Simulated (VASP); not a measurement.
# TiRh (P4/mmm) in VASP: further runs

Runs on TiRh. Level: r2SCAN. Tasks: single point.

Program: VASP 6.6.1. These are calculated values, not measurements. Logs are shortened: lines on timing, memory, paths and dates and some standing lists are left out, and cuts for length are marked.

### 1 The cell of the first run

Symmetry: P4/mmm, No. 123, tetragonal system. Conventional cell: a = 3.023 Å, b = 3.023 Å, c = 3.469 Å, α = 90.00°, β = 90.00°, γ = 90.00°. Ti (site symmetry 4/mmm) has 8 Rh at 2.75 Å and 6 Ti at 3.02 to 3.47 Å within 3.6 Å. Rh (site symmetry 4/mmm) has 8 Ti at 2.75 Å and 6 Rh at 3.02 to 3.47 Å within 3.6 Å.

### 2 Single point, r2SCAN

The input, POSCAR:

```
TiRh
1.0
    3.0227000000      0.0000000000      0.0000000000
    0.0000000000      3.0227000000      0.0000000000
    0.0000000000      0.0000000000      3.4689000000
Ti Rh
1 1
Direct
    0.5000000000      0.5000000000      0.5000000000
    0.0000000000      0.0000000000      0.0000000000
```

The input, INCAR.step1:

```
SYSTEM = TiRh
PREC = Accurate
ENCUT = 520
ISMEAR = 1
SIGMA = 0.2
LREAL = .False.
LASPH = .True.
NELM = 60
NBANDS = 20
GGA = PE
ALGO = Normal
EDIFF = 1E-4
LWAVE = .True.
LCHARG = .False.
```

The input, INCAR.step2:

```
SYSTEM = TiRh
PREC = Accurate
ENCUT = 520
EDIFF = 1E-6
ISMEAR = 1
SIGMA = 0.2
LREAL = .False.
LASPH = .True.
NELM = 60
ALGO = Normal
ISIF = 2
LWAVE = .False.
LCHARG = .True.
METAGGA = R2SCAN
LMIXTAU = .True.
LELF = .True.
LVHAR = .True.
NBANDS = 20
ISTART = 1
```

The input, KPOINTS:

```
regular mesh
0
Gamma
  16 16 14
  0 0 0
```

Potentials or basis: VASP PAW PBE potentials, release 64 (Ti_sv, Rh_pv).

Launch:

```sh
cat potpaw_PBE.64/Ti_sv/POTCAR potpaw_PBE.64/Rh_pv/POTCAR > POTCAR
cp INCAR.step1 INCAR
mpirun -np 1 vasp_std > vasp.out
cp INCAR.step2 INCAR
mpirun -np 1 vasp_std > vasp.out
```

OUTCAR:

```text
SYSTEM = TiRh
   PREC = Accurate
   ENCUT = 520
   EDIFF = 1E-6
   ISMEAR = 1
   LREAL = .False.
   LASPH = .True.
   NELM = 60
   ISIF = 2
   METAGGA = R2SCAN
   ISTART = 1

 ion  position               nearest neighbor table
   1  0.500  0.500  0.500-   2 2.75   2 2.75   2 2.75   2 2.75   2 2.75   2 2.75   2 2.75   2 2.75

   2  0.000  0.000  0.000-   1 2.75   1 2.75   1 2.75   1 2.75   1 2.75   1 2.75   1 2.75   1 2.75

  LATTYP: Found a simple tetragonal cell.
 ALAT       =     3.0227000000
 C/A-ratio  =     1.1476163695

  Lattice vectors:

 A1 = (   3.0227000000,   0.0000000000,   0.0000000000)
 A2 = (   0.0000000000,   3.0227000000,   0.0000000000)
 A3 = (   0.0000000000,   0.0000000000,   3.4689000000)

Analysis of symmetry for initial positions (statically):
=====================================================================
 Subroutine PRICEL returns:
 Original cell was already a primitive cell.

 Routine SETGRP: Setting up the symmetry group for a
 simple tetragonal supercell.

 Subroutine GETGRP returns: Found 16 space group operations
 (whereof 16 operations were pure point group operations)
 out of a pool of 16 trial point group operations.

The static configuration has the point symmetry D_4h.

Analysis of symmetry for dynamics (positions and initial velocities):
=====================================================================
 Subroutine PRICEL returns:
 Original cell was already a primitive cell.

 Routine SETGRP: Setting up the symmetry group for a
 simple tetragonal supercell.

 Subroutine GETGRP returns: Found 16 space group operations
 (whereof 16 operations were pure point group operations)
 out of a pool of 16 trial point group operations.

The dynamic configuration has the point symmetry D_4h.

 Subroutine INISYM returns: Found 16 space group operations
 (whereof 16 operations are pure point group operations),
 and found     1 'primitive' translations

----------------------------------------------------------------------------------------

                                     Primitive cell

  volume of cell :      31.6944

  direct lattice vectors                    reciprocal lattice vectors
     3.022700000  0.000000000  0.000000000     0.330830053  0.000000000  0.000000000
     0.000000000  3.022700000  0.000000000     0.000000000  0.330830053  0.000000000
     0.000000000  0.000000000  3.468900000     0.000000000  0.000000000  0.288275822

  length of vectors
     3.022700000  3.022700000  3.468900000     0.330830053  0.330830053  0.288275822

  position of ions in fractional coordinates (direct lattice)
     0.500000000  0.500000000  0.500000000
     0.000000000  0.000000000  0.000000000

  ion indices of the primitive-cell ions
   primitive index   ion index
                 1           1
                 2           2

----------------------------------------------------------------------------------------

 KPOINTS: regular mesh

Automatic generation of k-mesh.
 Grid dimensions read from file:
 generate k-points for:   16   16   14

 Generating k-lattice:

  Cartesian coordinates                     Fractional coordinates (reciprocal lattice)
     0.020676878  0.000000000  0.000000000     0.062500000  0.000000000  0.000000000
     0.000000000  0.020676878  0.000000000     0.000000000  0.062500000  0.000000000
     0.000000000  0.000000000  0.020591130     0.000000000  0.000000000  0.071428571

  Length of vectors
     0.020676878  0.020676878  0.020591130

  Shift w.r.t. Gamma in fractional coordinates (k-lattice)
     0.000000000  0.000000000  0.000000000

 Subroutine IBZKPT returns following result:
 ===========================================

 Found    360 irreducible k-points:

 Following reciprocal coordinates:
            Coordinates               Weight
  0.000000  0.000000  0.000000      1.000000
  0.062500  0.000000  0.000000      4.000000
  0.125000  0.000000  0.000000      4.000000
  0.187500  0.000000  0.000000      4.000000
  0.250000  0.000000  0.000000      4.000000
  0.312500  0.000000  0.000000      4.000000
[... 16 lines left out ...]
  0.437500  0.125000  0.000000      8.000000
  0.500000  0.125000  0.000000      4.000000
 [... further k-points ...]
   k-points           NKPTS =    360   k-points in BZ     NKDIM =    360   number of bands    NBANDS=     20
   number of dos      NEDOS =    301   number of ions     NIONS =      2
   total plane-waves  NPLWV =  16128
   dimension x,y,z NGX =    24 NGY =   24 NGZ =   28
   dimension x,y,z NGXF=    48 NGYF=   48 NGZF=   56
   ions per type =               1   1
   NGX,Y,Z   is equivalent  to a cutoff of  13.20, 13.20, 13.42 a.u.
   NGXF,Y,Z  is equivalent  to a cutoff of  26.40, 26.40, 26.84 a.u.
 SYSTEM =  TiRh
   PREC   = accura    normal or accurate (medium, high low for compatibility)
   ISTART =      1    job   : 0-new  1-cont  2-samecut
   ICHARG =      0    charge: 1-file 2-atom 10-const
   ISPIN  =      1    spin polarized calculation?
   LNONCOLLINEAR =      F non collinear calculations
   LSORBIT =      F    spin-orbit coupling
   LASPH  =      T    aspherical Exc in radial PAW
   ENCUT  =  520.0 eV  38.22 Ry    6.18 a.u.   5.62  5.62  6.45*2*pi/ulx,y,z
   NELM   =     60;   NELMIN=  2; NELMDL=  0     # of ELM steps
   EDIFF  = 0.1E-05   stopping-criterion for ELM
   LREAL  =      F    real-space projection
   EDIFFG = 0.1E-04   stopping-criterion for IOM
   NSW    =      0    number of steps for IOM
   IBRION =     -1    ionic relax: 0-MD 1-quasi-New 2-CG
   NFREE  =      0    steps in history (QN), initial steepest desc. (CG)
   ISIF   =      2    stress and relaxation
   ISYM   =      2    0-nonsym 1-usesym 2-fastsym
   POTIM  = 0.5000    time-step for ionic-motion
   TEBEG  =    0.0;   TEEND  =   0.0 temperature during run
   PSTRESS=    0.0 pullay stress
   NELECT =      27.0000    total number of electrons
   NUPDOWN=      -1.0000    fix difference up-down
   EMIN   =  10.00;   EMAX   =-10.00  energy-range for DOS
   EFERMI =   0.00;   METHOD = LEGACY
   ISMEAR =     1;   SIGMA  =   0.20  broadening in eV -4-tet -1-fermi 0-gaus
   EFERMI_NEDOS =   21; number of points for ismear=-14 and -15
   IALGO  =     38    algorithm
   IMIX   =      4    mixing-type and parameters
     AMIX     =   0.40;   BMIX     =  1.00
     AMIX_MAG =   1.60;   BMIX_MAG =  1.00
  volume/ion in A,a.u.               =      15.85       106.94
  Fermi-wavevector in a.u.,A,eV,Ry     =   1.551918  2.932700 32.768948  2.408450
  Thomas-Fermi vector in A             =   2.656368
   LORBIT       =      0    0 simple, 1 ext, 2 COOP (PROOUT), +10 PAW based schemes
   METAGGA = R2SCAN    functional components
   LHFCALC =     F    Hartree Fock is set to
   AEXX    =    0.0000 exact exchange contribution
   IVDW    =     0    specifies the selected vdW correction
   LEPSILON=     F    determine dielectric tensor
   LRPA    =     F    only Hartree local field effects (RPA)
 non-spin polarized calculation
 Methfessel and Paxton  Order N= 1 SIGMA  =   0.20
  energy-cutoff  :      520.00
  volume of cell :       31.69
 maximum number of plane-waves:       869
 NGX is ok and might be reduce to    24
   NGX = 11   NGY = 11   NGZ = 13

 number of electron      26.9999993 magnetization

 Free energy of the ion-electron system (eV)
  ---------------------------------------------------
  ext. energy  EPLUGINS =         0.00000000
  ---------------------------------------------------
  free energy    TOTEN  =       -38.59989783 eV

  energy without entropy =      -38.59745305  energy(sigma->0) =      -38.59908290

 E-fermi :   9.8634     XC(G=0): -13.5950

 val. band max:        9.8614512651   @ k =   0.5000   0.0625   0.0000
 cond. band min:       9.8644845696   @ k =   0.3750   0.0000   0.0000
 fundamental gap:      0.0030333046
 Fermi energy:         9.8634204034

 k-point     1 :       0.0000    0.0000    0.0000
  band No.  band energies     occupation
      1     -50.1582      2.00000
      2     -38.2108      2.00000
      3     -38.1915      2.00000
      4     -38.1915      2.00000
      5     -25.2894      2.00000
      6     -25.1997      2.00000
[... 12 lines left out ...]
     19      15.8790      0.00000
     20      20.0598      0.00000

 k-point     2 :       0.0625    0.0000    0.0000
  band No.  band energies     occupation
      1     -50.1573      2.00000
      2     -38.2103      2.00000
      3     -38.1962      2.00000
      4     -38.1910      2.00000
      5     -25.2889      2.00000
      6     -25.2098      2.00000
[... 12 lines left out ...]
     19      16.1923      0.00000
     20      19.6622      0.00000

 k-point     3 :       0.1250    0.0000    0.0000
  band No.  band energies     occupation
      1     -50.1547      2.00000
      2     -38.2097      2.00000
      3     -38.2086      2.00000
      4     -38.1897      2.00000
      5     -25.2876      2.00000
      6     -25.2386      2.00000
[... 12 lines left out ...]
     19      16.9704      0.00000
     20      18.6816      0.00000

 k-point     4 :       0.1875    0.0000    0.0000
  band No.  band energies     occupation
      1     -50.1507      2.00000
      2     -38.2298      2.00000
      3     -38.2062      2.00000
      4     -38.1877      2.00000
      5     -25.2856      2.00000
      6     -25.2815      2.00000
[... 12 lines left out ...]
     19      17.4548      0.00000
     20      17.9974      0.00000

 k-point     5 :       0.2500    0.0000    0.0000
  band No.  band energies     occupation
      1     -50.1460      2.00000
      2     -38.2534      2.00000
      3     -38.2033      2.00000
      4     -38.1854      2.00000
      5     -25.3318      2.00000
      6     -25.2833      2.00000
[... 12 lines left out ...]
     19      16.2018      0.00000
     20      19.1633      0.00000

 k-point     6 :       0.3125    0.0000    0.0000
  band No.  band energies     occupation
      1     -50.1412      2.00000
      2     -38.2770      2.00000
      3     -38.2004      2.00000
      4     -38.1831      2.00000
      5     -25.3817      2.00000
      6     -25.2809      2.00000
[... 12 lines left out ...]
     19      15.0687      0.00000
     20      20.4118      0.00000

 k-point     7 :       0.3750    0.0000    0.0000
  band No.  band energies     occupation
      1     -50.1372      2.00000
      2     -38.2969      2.00000
      3     -38.1979      2.00000
      4     -38.1811      2.00000
      5     -25.4238      2.00000
      6     -25.2789      2.00000
[... 12 lines left out ...]
     19      14.1917      0.00000
     20      21.7009      0.00000
[... 277 lines left out ...]
 k-point    20 :       0.2500    0.1250    0.0000
  band No.  band energies     occupation
      1     -50.1422      2.00000
      2     -38.2521      2.00000
      3     -38.2040      2.00000
      4     -38.2012      2.00000
      5     -25.3274      2.00000
      6     -25.2802      2.00000
[... 12 lines left out ...]
     19      16.6526      0.00000
     20      19.5473      0.00000

 k-point    21 :       0.3125    0.1250    0.0000
  band No.  band energies     occupation
      1     -50.1374      2.00000
      2     -38.2758      2.00000
      3     -38.2018      2.00000
      4     -38.1984      2.00000
      5     -25.3764      2.00000
      6     -25.2774      2.00000
[... 12 lines left out ...]
     19      15.4243      0.00000
     20      20.6848      0.00000

 k-point    22 :       0.3750    0.1250    0.0000
  band No.  band energies     occupation
      1     -50.1333      2.00000
      2     -38.2959      2.00000
      3     -38.2000      2.00000
      4     -38.1960      2.00000
      5     -25.4177      2.00000
      6     -25.2750      2.00000
[... 12 lines left out ...]
     19      14.4074      0.00000
     20      21.8969      0.00000

 k-point    23 :       0.4375    0.1250    0.0000
  band No.  band energies     occupation
      1     -50.1306      2.00000
      2     -38.3092      2.00000
      3     -38.1988      2.00000
      4     -38.1944      2.00000
      5     -25.4451      2.00000
      6     -25.2733      2.00000
[... 12 lines left out ...]
     19      13.7438     -0.00000
     20      23.1146      0.00000

 k-point    24 :       0.5000    0.1250    0.0000
  band No.  band energies     occupation
      1     -50.1297      2.00000
      2     -38.3139      2.00000
      3     -38.1984      2.00000
      4     -38.1939      2.00000
      5     -25.4548      2.00000
      6     -25.2728      2.00000
[... 12 lines left out ...]
     19      13.5221     -0.00000
     20      23.9310      0.00000

 [... further k-points ...]

------------------------ aborting loop because EDIFF is reached ----------------------------------------

  FORCE on cell =-STRESS in cart. coord.  units (eV):
  Direction    XX          YY          ZZ          XY          YZ          ZX
  --------------------------------------------------------------------------------------
  -------------------------------------------------------------------------------------
  Total       -2.4381423     -2.4381423     -2.4228355      0.0000000      0.0000000     -0.0000000
  in kB     -123.2502353   -123.2502353   -122.4764616      0.0000000      0.0000000     -0.0000000
  external PRESSURE =    -122.9923107 kB  Pullay stress =       0.0000000 kB

 VOLUME and BASIS-vectors are now :
 -----------------------------------------------------------------------------
  energy-cutoff  :      520.00
  volume of cell :       31.69
      direct lattice vectors                 reciprocal lattice vectors
     3.022700000  0.000000000  0.000000000     0.330830053  0.000000000  0.000000000
     0.000000000  3.022700000  0.000000000     0.000000000  0.330830053  0.000000000
     0.000000000  0.000000000  3.468900000     0.000000000  0.000000000  0.288275822

 POSITION                                       TOTAL-FORCE (eV/Angst)
 -----------------------------------------------------------------------------------
      1.51135      1.51135      1.73445         0.000000      0.000000      0.000000
      0.00000      0.00000      0.00000         0.000000      0.000000      0.000000
 -----------------------------------------------------------------------------------
    total drift:                                0.000000      0.000000     -0.000000

  FREE ENERGIE OF THE ION-ELECTRON SYSTEM (eV)
  ---------------------------------------------------
  free  energy   TOTEN  =       -38.5998978313 eV

  energy  without entropy=      -38.5974530492  energy(sigma->0) =      -38.59908290
```

It took 24 min on 1 thread of Oxide Virtual Turin-like, shared host; peak memory 0.3 GiB.

What came out:

- Free energy: -38.5999 eV
- Pressure: -12.3 GPa
- Band gap on the k mesh: zero (an odd number of electrons rules out a gap without spin polarisation)

Levels at points of the mesh, in eV from the Fermi level:
```
           k point  band 11  band 12  band 13  band 14  band 15  band 16
(0.00, 0.00, 0.00)    -2.39    -2.39    -1.67     0.29     1.30     2.45
(0.50, 0.00, 0.00)    -3.11    -2.40    -1.68    -0.71    -0.26     0.71
(0.50, 0.50, 0.00)    -4.11    -0.32     0.76     1.38     1.38     2.08
(0.00, 0.00, 0.50)    -2.20    -2.20    -1.34    -1.13    -0.71     0.86
(0.50, 0.00, 0.50)    -2.96    -1.42     0.19     0.37     0.39     0.72
(0.50, 0.50, 0.50)    -2.00    -1.48    -1.48    -1.04    -0.30     2.23
```

Caveat: the cell stands under tension; the PAW data sets were made with another functional, which shifts forces and pressure a little.

(Part 1 of 2 ends here.)
